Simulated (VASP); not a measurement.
# TiCo under strain

Aim: follow the pressure of TiCo through compression, expansion and shear. All runs use PBEsol. Left out of this account: 1 further run (self-consistent run: a reference on another mesh). The start is a computed cell from the Materials Project.

Calculated with VASP 6.6.1; PBEsol, spin-polarised from a ferromagnetic start; plane waves and PAW (Ti_sv, Co).

## 1. The structure

It takes space group Pm-3m (No. 221, cubic). The conventional cell has a = 2.986 Å, b = 2.986 Å, c = 2.986 Å, α = 90.00°, β = 90.00°, γ = 90.00°. Nearest to Ti lie 8 Co at 2.59 Å. Nearest to Co lie 8 Ti at 2.59 Å. Farther neighbours are not listed.

Coordinates:

```
Ti Co
1.0
     2.98611    0.00000    0.00000
     0.00000    2.98611    0.00000
     0.00000    0.00000    2.98611
Ti Co
1 1
Direct
  0.00000 0.00000 0.00000
  0.50000 0.50000 0.50000
```

## 2. Bands, cell as listed

The mesh alone shows little of the dispersion and can miss band extrema, so KPOINTS_OPT adds a path through the symmetry points after the self-consistent cycle. PBEsol restores the gradient expansion of exchange and is tuned for the cells of solids.

INCAR

```
SYSTEM = TiCo
PREC = Accurate
ENCUT = 400
EDIFF = 1E-06
NELM = 100
ISMEAR = -1
SIGMA = 0.05
LREAL = .FALSE.
ALGO = Normal
GGA = PS
NBANDS = 25
ISPIN = 2
MAGMOM = 1 2
LASPH = .TRUE.
LMAXMIX = 4
LORBIT = 11
LWAVE = .FALSE.
LCHARG = .FALSE.
KPAR = 2
```

POSCAR

```
TiCo
1.0
    2.9861109900      0.0000000000      0.0000000000
    0.0000000000      2.9861109900      0.0000000000
    0.0000000000      0.0000000000      2.9861109900
Ti Co
1 1
Direct
    0.0000000000      0.0000000000      0.0000000000
    0.5000000000      0.5000000000      0.5000000000
```

KPOINTS

```
Automatic mesh
0
Gamma
13 13 13
0 0 0
```

KPOINTS_OPT

```
Line mode
16
Line-mode
Reciprocal
  0.00000000   0.00000000   0.00000000 GAMMA
  0.00000000   0.50000000   0.00000000 X

  0.00000000   0.50000000   0.00000000 X
  0.50000000   0.50000000   0.00000000 M

  0.50000000   0.50000000   0.00000000 M
  0.00000000   0.00000000   0.00000000 GAMMA

  0.00000000   0.00000000   0.00000000 GAMMA
  0.50000000   0.50000000   0.50000000 R

  0.50000000   0.50000000   0.50000000 R
  0.00000000   0.50000000   0.00000000 X

  0.50000000   0.50000000   0.00000000 M
  0.50000000   0.50000000   0.50000000 R
```

PAW data sets: Ti_sv and Co (PBE family, release 64).

On the command line:

```
mpirun -np 2 vasp_std
```

The program printed:

```text
[banner, memory and clock lines left out]
running    2 mpi-ranks, on    1 nodes
 distrk:  each k-point on    1 cores,    2 groups
 distr:  one band on    1 cores,    1 groups

 POSCAR found type information on POSCAR TiCo
 POSCAR found :  2 types and       2 ions
|                                                                             |
|               ----> ADVICE to this user running VASP <----                  |
|                                                                             |
|     You enforced a specific xc type in the INCAR file but a different       |
|     [... a line on the potential file left out ...]
|     I HOPE YOU KNOW WHAT YOU ARE DOING!                                     |
|                                                                             |

 LDA part: xc-table for (Slater+PW92), standard interpolation
 POSCAR, INCAR and KPOINTS ok, starting setup
 FFT: planning ... GRIDC
 FFT: planning ... GRID_SOFT
 FFT: planning ... GRID
 WAVECAR not read
 entering main loop
       N       E                     dE             d eps       ncg     rms          rms(c)
DAV:   1     0.145848687839E+03    0.14585E+03   -0.79547E+03  8769   0.908E+02
DAV:   2    -0.992568644047E+01   -0.15577E+03   -0.14677E+03  8662   0.247E+02
DAV:   3    -0.188756059917E+02   -0.89499E+01   -0.87868E+01  9803   0.648E+01
DAV:   4    -0.191076513455E+02   -0.23205E+00   -0.23161E+00  9561   0.987E+00
DAV:   5    -0.191143237396E+02   -0.66724E-02   -0.66718E-02  9686   0.161E+00    0.162E+01
DAV:   6    -0.185813401850E+02    0.53298E+00   -0.11134E+01 10035   0.416E+01    0.131E+01
DAV:   7    -0.183401821658E+02    0.24116E+00   -0.17729E+01 10306   0.333E+01    0.162E+01
DAV:   8    -0.168821711246E+02    0.14580E+01   -0.76142E+00 10554   0.184E+01    0.239E+00
DAV:   9    -0.168574725545E+02    0.24699E-01   -0.23475E-01 11957   0.347E+00    0.172E+00
DAV:  10    -0.168597902462E+02   -0.23177E-02   -0.24503E-02  9528   0.127E+00    0.114E+00
DAV:  11    -0.168610840723E+02   -0.12938E-02   -0.15655E-02  9912   0.102E+00    0.669E-01
DAV:  12    -0.168669114871E+02   -0.58274E-02   -0.16566E-02 11280   0.953E-01    0.561E-01
DAV:  13    -0.168694632929E+02   -0.25518E-02   -0.28207E-02 11458   0.125E+00    0.273E-01
DAV:  14    -0.168698107913E+02   -0.34750E-03   -0.13571E-03 10395   0.241E-01    0.126E-01
DAV:  15    -0.168696772249E+02    0.13357E-03   -0.41153E-04 11594   0.165E-01    0.970E-02
DAV:  16    -0.168697349000E+02   -0.57675E-04   -0.17442E-04 11235   0.111E-01    0.315E-02
DAV:  17    -0.168697445172E+02   -0.96172E-05   -0.17231E-05 11165   0.317E-02    0.118E-02
DAV:  18    -0.168697462480E+02   -0.17308E-05   -0.28027E-06  6329   0.124E-02    0.342E-03
DAV:  19    -0.168697465253E+02   -0.27734E-06   -0.78437E-07  4426   0.618E-03
   1 F= -.16869747E+02 E0= -.16862079E+02  d E =-.153359E-01  mag=     0.8162
 Start KPOINTS_OPT (optional k-point list driver)
k-point batch [1-84\96]
       N       E                     dE             ncg
DAV:   1     0.153829135282E+04   -0.44662E+05     8696
DAV:   2    -0.113761729564E+05   -0.12914E+05     8739
DAV:   3    -0.121574342110E+05   -0.78126E+03     9910
DAV:   4    -0.121756852173E+05   -0.18251E+02     9574
DAV:   5    -0.121761886197E+05   -0.50340E+00     9752
DAV:   6    -0.121762096897E+05   -0.21070E-01    11240
DAV:   7    -0.121762104756E+05   -0.78592E-03    10057
DAV:   8    -0.121762105150E+05   -0.39329E-04     8311
DAV:   9    -0.121762105156E+05   -0.59245E-06     5822
k-point batch [85-96\96]
       N       E                     dE             ncg
DAV:   1     0.439071395133E+05   -0.10457E+05     1248
DAV:   2     0.420761360020E+05   -0.18310E+04     1312
DAV:   3     0.419801155974E+05   -0.96020E+02     1432
DAV:   4     0.419783712793E+05   -0.17443E+01     1481
DAV:   5     0.419783280311E+05   -0.43248E-01     1478
DAV:   6     0.419783260340E+05   -0.19972E-02     1722
DAV:   7     0.419783259865E+05   -0.47509E-04     1432
DAV:   8     0.419783259835E+05   -0.29366E-05     1175
DAV:   9     0.419783259835E+05   -0.35317E-07      945
```

Run time: 48 s. Hardware: 2 MPI ranks of Intel Xeon Platinum 8259CL at 2.50GHz (Skylake/Cascade Lake), shared host; peak memory 0.4 GiB; 94 s of CPU time.

Lines that name or quote the potential files are left out of all logs, and their timing lines are given in words.

Parts of OUTCAR (step 2):

```text
ion  position               nearest neighbor table
   1  0.000  0.000  0.000-   2 2.59   2 2.59   2 2.59   2 2.59   2 2.59   2 2.59   2 2.59   2 2.59

  LATTYP: Found a simple cubic cell.
 ALAT       =     2.9861109900

 Subroutine GETGRP returns: Found 48 space group operations
 (whereof 48 operations were pure point group operations)

The static configuration has the point symmetry O_h .

 Found     84 irreducible k-points:

   k-points           NKPTS =     84   k-points in BZ     NKDIM =     84   number of bands    NBANDS=     25

   dimension x,y,z NGX =    20 NGY =   20 NGZ =   20
   dimension x,y,z NGXF=    40 NGYF=   40 NGZF=   40

   ENCUT  =  400.0 eV  29.40 Ry    5.42 a.u.   4.87  4.87  4.87*2*pi/ulx,y,z

   NELECT =      21.0000    total number of electrons

 k-points in reciprocal lattice and weights: Automatic mesh
   0.00000000  0.00000000  0.00000000       0.000
   0.07692308  0.00000000  0.00000000       0.003
   0.15384615  0.00000000  0.00000000       0.003
   0.23076923  0.00000000  0.00000000       0.003
   0.30769231  0.00000000  0.00000000       0.003
   0.38461538  0.00000000  0.00000000       0.003
   0.46153846  0.00000000  0.00000000       0.003
   0.07692308  0.07692308  0.00000000       0.005
   0.15384615  0.07692308  0.00000000       0.011
[...]
0.46153846  0.46153846  0.38461538       0.011
   0.46153846  0.46153846  0.46153846       0.004

 average (electrostatic) potential at core
       1 -71.1380       2 -78.6403

 E-fermi :   9.7577

 spin component 1
 k-point     1 :       0.0000    0.0000    0.0000
  band No.  band energies     occupation
    ...
      6       5.6427      1.00000
      7       5.6427      1.00000
      8       7.9409      1.00000
      9       7.9409      1.00000
     10       7.9409      1.00000
     11      10.2734      0.00003
     12      10.2734      0.00003
     13      12.4596      0.00000
     14      12.4596      0.00000
     15      12.4596      0.00000
    ...

 k-point     2 :       0.0769    0.0000    0.0000
  band No.  band energies     occupation
    ...
      6       5.6898      1.00000
      7       5.6949      1.00000
      8       7.9317      1.00000
      9       7.9318      1.00000
     10       7.9594      1.00000
     11      10.2213      0.00009
     12      10.2943      0.00002
     13      12.2993      0.00000
     14      12.2993      0.00000
     15      12.4360      0.00000
    ...

 k-point     3 :       0.1538    0.0000    0.0000
  band No.  band energies     occupation
    ...
      6       5.8270      1.00000
      7       5.8372      1.00000
      8       7.9087      1.00000
      9       7.9087      1.00000
     10       8.0125      1.00000
     11      10.0701      0.00193
     12      10.3371      0.00001
     13      11.9019      0.00000
     14      11.9019      0.00000
     15      12.3699      0.00000
    ...

 k-point     4 :       0.2308    0.0000    0.0000
  band No.  band energies     occupation
    ...
      6       6.0279      1.00000
      7       6.0405      1.00000
      8       7.8799      1.00000
      9       7.8799      1.00000
     10       8.0903      1.00000
     11       9.8350      0.17576
     12      10.3292      0.00001
     13      11.4202      0.00000
     14      11.4202      0.00000
     15      12.2737      0.00000
    ...

 k-point     5 :       0.3077    0.0000    0.0000
  band No.  band energies     occupation
    ...
      7       6.3037      1.00000
      8       7.8548      1.00000
      9       7.8548      1.00000
     10       8.1770      1.00000
     11       9.5471      0.98541
     12      10.1403      0.00048
     13      10.9736      0.00000
     14      10.9736      0.00000
     15      12.1675      0.00000
     16      14.4428      0.00000
    ...

 k-point     6 :       0.3846    0.0000    0.0000
  band No.  band energies     occupation
    ...
      8       7.8392      1.00000
      9       7.8392      1.00000
     10       8.2526      1.00000
     11       9.2622      0.99995
     12       9.7121      0.71361
     13      10.6371      0.00000
     14      10.6371      0.00000
     15      12.0758      0.00000
     16      13.8692      0.00000
     17      23.4506      0.00000
    ...

  Total       -1.4226345     -1.4226345     -1.4226345     -0.0000000      0.0000000     -0.0000000
  in kB      -85.6024257    -85.6024257    -85.6024257     -0.0000000      0.0000000     -0.0000000
  external PRESSURE =     -85.6024257 kB  Pullay stress =       0.0000000 kB

  energy-cutoff  :      400.00
  volume of cell :       26.63
      direct lattice vectors                 reciprocal lattice vectors
     2.986110990  0.000000000  0.000000000     0.334883735  0.000000000  0.000000000
     0.000000000  2.986110990  0.000000000     0.000000000  0.334883735  0.000000000
     0.000000000  0.000000000  2.986110990     0.000000000  0.000000000  0.334883735

 POSITION                                       TOTAL-FORCE (eV/Angst)
 -----------------------------------------------------------------------------------
      0.00000      0.00000      0.00000         0.000000      0.000000      0.000000
      1.49306      1.49306      1.49306         0.000000      0.000000      0.000000
 -----------------------------------------------------------------------------------
    total drift:                               -0.000000      0.000000      0.000000

  FREE ENERGIE OF THE ION-ELECTRON SYSTEM (eV)
  ---------------------------------------------------
  free  energy   TOTEN  =       -16.8697465253 eV

  energy  without entropy=      -16.8544106095  energy(sigma->0) =      -16.86207857

 total charge
# of ion       s       p       d       tot
------------------------------------------
    1        2.246   6.182   1.856  10.284
    2        0.526   0.458   7.303   8.287
--------------------------------------------------
tot          2.772   6.639   9.159  18.571

 magnetization (x)
# of ion       s       p       d       tot
------------------------------------------
    1       -0.002  -0.010  -0.009  -0.021
    2        0.027  -0.002   0.846   0.871
--------------------------------------------------
tot          0.025  -0.012   0.837   0.850

[... 6 further parts left out ...]
```

The magnetic state follows from one typed start and may not be the lowest. The PAW data sets were made with PBE, which is usual practice but a small mismatch for other functionals. At this level the cell is under a tension of 8.6 GPa, so at these settings it is away from equilibrium.

This step gave:

| Item | Value |
| --- | --- |
| SCF cycles | 19 |
| electrons | 21 |
| bands | 25 |
| irreducible k-points | 84 |
| symmetry operations | 48 |
| free energy (TOTEN) | -16.87 eV |
| energy at zero smearing | -16.86 eV |
| Fermi energy | 9.758 eV |
| pressure | -8.560 GPa |
| moment of the cell, from the last line of the log | 0.8162 μB |
| metallic | yes |

Spin moment in the PAW sphere by atom:

| atom | spin moment in the PAW sphere (μB) |
| --- | --- |
| Ti1 | -0.021 |
| Co2 | 0.871 |

Spin up. The electronic bands at the labelled points (eV, zero at the Fermi level; # counts the bands kept):

| point | #4 | #5 | #6 | #7 | #8 | #9 | #10 | #11 |
| --- | --- | --- | --- | --- | --- | --- | --- | --- |
| Γ | -1.82 | -1.82 | -1.82 | 0.52 | 0.52 | 2.70 | 2.70 | 2.70 |
| 0.53 of the way | -1.89 | -1.89 | -1.63 | -0.05 | 0.51 | 1.44 | 1.44 | 2.47 |
| X | -1.93 | -1.93 | -1.46 | -0.71 | -0.52 | 0.68 | 0.68 | 2.26 |
| 0.53 of the way | -2.36 | -2.26 | -1.24 | -0.84 | 0.50 | 1.14 | 1.79 | 2.39 |
| M | -2.68 | -1.38 | -0.70 | 0.63 | 0.63 | 1.12 | 2.48 | 2.48 |
| 0.47 of the way | -2.29 | -2.11 | -1.82 | 0.22 | 0.63 | 0.69 | 1.49 | 2.54 |
| Γ | -1.82 | -1.82 | -1.82 | 0.52 | 0.52 | 2.70 | 2.70 | 2.70 |
| 0.53 of the way | -2.60 | -2.49 | -2.49 | 0.36 | 0.36 | 1.59 | 1.59 | 2.13 |
| R | -2.08 | -2.08 | -2.08 | -1.35 | -1.35 | 3.20 | 3.20 | 6.90 |
| 0.47 of the way | -2.64 | -2.41 | -1.45 | -0.93 | -0.01 | 1.39 | 2.42 | 4.02 |
| X | -1.93 | -1.93 | -1.46 | -0.71 | -0.52 | 0.68 | 0.68 | 2.26 |
| jump to M | -2.68 | -1.38 | -0.70 | 0.63 | 0.63 | 1.12 | 2.48 | 2.48 |
| 0.53 of the way | -2.77 | -1.36 | -1.18 | -1.18 | -0.79 | 1.99 | 3.17 | 5.29 |
| R | -2.08 | -2.08 | -2.08 | -1.35 | -1.35 | 3.20 | 3.20 | 6.90 |

Of the projections kept (Ti, Co), the largest for each band there; the rest of the weight can lie on other orbitals:

| point | #4 | #5 | #6 | #7 | #8 | #9 | #10 | #11 |
| --- | --- | --- | --- | --- | --- | --- | --- | --- |
| Γ | Co 0.91 | Co 0.91 | Co 0.91 | Ti 0.64 | Ti 0.64 | Ti 0.89 | Ti 0.89 | Ti 0.89 |
| X | Co 0.99 | Co 0.99 | Co 1.00 | Ti 1.00 | Co 0.95 | Ti 0.93 | Ti 0.93 | Ti 1.00 |
| M | Co 0.81 | Co 1.00 | Co 0.77 | Co 0.60 | Co 0.60 | Ti 0.67 | Ti 0.75 | Ti 0.75 |
| Γ | Co 0.91 | Co 0.91 | Co 0.91 | Ti 0.64 | Ti 0.64 | Ti 0.89 | Ti 0.89 | Ti 0.89 |
| R | Ti 0.76 | Ti 0.76 | Ti 0.76 | Co 1.00 | Co 1.00 | Ti 1.00 | Ti 1.00 | Co 1.00 |
| X | Co 0.99 | Co 0.99 | Co 1.00 | Ti 1.00 | Co 0.95 | Ti 0.93 | Ti 0.93 | Ti 1.00 |

Spin down. The electronic bands at the labelled points (eV, zero at the Fermi level; # counts the bands kept):

| point | #3 | #4 | #5 | #6 | #7 | #8 | #9 | #10 |
| --- | --- | --- | --- | --- | --- | --- | --- | --- |
| Γ | -3.53 | -1.27 | -1.27 | -1.27 | 1.01 | 1.01 | 2.80 | 2.80 |
| 0.53 of the way | -2.90 | -1.33 | -1.33 | -1.04 | 0.27 | 1.11 | 1.49 | 1.49 |
| X | -1.92 | -1.34 | -1.34 | -0.82 | -0.79 | 0.53 | 0.68 | 0.68 |
| 0.53 of the way | -1.87 | -1.79 | -1.59 | -1.08 | 0.16 | 0.61 | 1.43 | 1.95 |
| M | -2.25 | -2.25 | -0.08 | 0.24 | 0.63 | 0.63 | 1.30 | 2.67 |
| 0.47 of the way | -2.26 | -1.81 | -1.51 | -1.25 | 0.64 | 0.74 | 1.08 | 1.54 |
| Γ | -3.53 | -1.27 | -1.27 | -1.27 | 1.01 | 1.01 | 2.80 | 2.80 |
| 0.53 of the way | -2.21 | -2.19 | -2.02 | -2.02 | 0.87 | 0.87 | 1.69 | 1.69 |
| R | -2.26 | -2.07 | -2.07 | -2.07 | -0.05 | -0.05 | 3.16 | 3.16 |
| 0.47 of the way | -2.20 | -2.18 | -1.89 | -1.41 | 0.16 | 0.55 | 1.46 | 2.52 |
| X | -1.92 | -1.34 | -1.34 | -0.82 | -0.79 | 0.53 | 0.68 | 0.68 |
| jump to M | -2.25 | -2.25 | -0.08 | 0.24 | 0.63 | 0.63 | 1.30 | 2.67 |
| 0.53 of the way | -2.36 | -2.36 | -1.10 | -1.10 | -0.06 | 0.21 | 2.07 | 3.13 |
| R | -2.26 | -2.07 | -2.07 | -2.07 | -0.05 | -0.05 | 3.16 | 3.16 |

Of the projections kept (Ti, Co), the largest for each band there; the rest of the weight can lie on other orbitals:

| point | #3 | #4 | #5 | #6 | #7 | #8 | #9 | #10 |
| --- | --- | --- | --- | --- | --- | --- | --- | --- |
| Γ | Co 0.64 | Co 0.88 | Co 0.88 | Co 0.88 | Ti 0.53 | Ti 0.53 | Ti 0.85 | Ti 0.85 |
| X | Co 1.00 | Co 0.98 | Co 0.98 | Co 1.00 | Ti 1.00 | Co 0.97 | Ti 0.93 | Ti 0.93 |
| M | Co 0.77 | Co 0.77 | Co 1.00 | Co 0.81 | Co 0.60 | Co 0.60 | Ti 0.63 | Ti 0.70 |
| Γ | Co 0.64 | Co 0.88 | Co 0.88 | Co 0.88 | Ti 0.53 | Ti 0.53 | Ti 0.85 | Ti 0.85 |
| R | Co 0.93 | Ti 0.76 | Ti 0.76 | Ti 0.76 | Co 1.00 | Co 1.00 | Ti 1.00 | Ti 1.00 |
| X | Co 1.00 | Co 0.98 | Co 0.98 | Co 1.00 | Ti 1.00 | Co 0.97 | Ti 0.93 | Ti 0.93 |

There is no gap at this level.

(Continued in part 2 of 7.)

[Lines on the potential files, build, host, timing and source positions are cut from VASP's logs without a mark.]

[Logs are printed without paths, hosts, clocks, repeated set-up lines and the standing remarks that a program may print on its own settings, such as how far it seeks lower states.]

[Hosts, paths, dates, database ids (printed as entryN), source tags and the programs' standing remarks are cut or masked in the printed files.]

[A measured line is paired with the nearest computed mode of its activity, which favours agreement.]

[In band tables of VASP the shares of atoms and orbitals are scaled to a sum of 1 inside the atoms' spheres.]
